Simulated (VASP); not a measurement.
What does VASP 6.6.1 with LDA (Ceperley-Alder, Perdew-Zunger), VASP's LDA PAW potentials (set 64) give for CrO$_{2}$ (rutile)?

```json
{
  "space_group": "P4_2/mnm (136)",
  "cell": "a = b = 4.3561 Å, c = 2.8599 Å, α = β = γ = 90.00°",
  "volume_per_atom": "9.04 Å³/atom",
  "band gap (over mesh and band path)": "none (metal, semimetal or under 0.01 eV)",
  "cell_moment": "4.00 μB",
  "density": "5.14 g/cm³"
}
```
Measured: a 4.419 Å (computed value off by -1.4 %), c 2.915 Å (computed value off by -1.9 %), as given by Zenji Hiroi, Progress in Solid State Chemistry (2015), arXiv:1503.02262. The calculation is for a static lattice, while the measured a, c hold thermal and zero-point effects, which are part of the difference. The moments were started parallel, and other spin orders were not tried in this run.

The compound is CrO2 in the rutile structure. It was relaxed first. Symmetry was kept, so distortions that lower it aren't found.
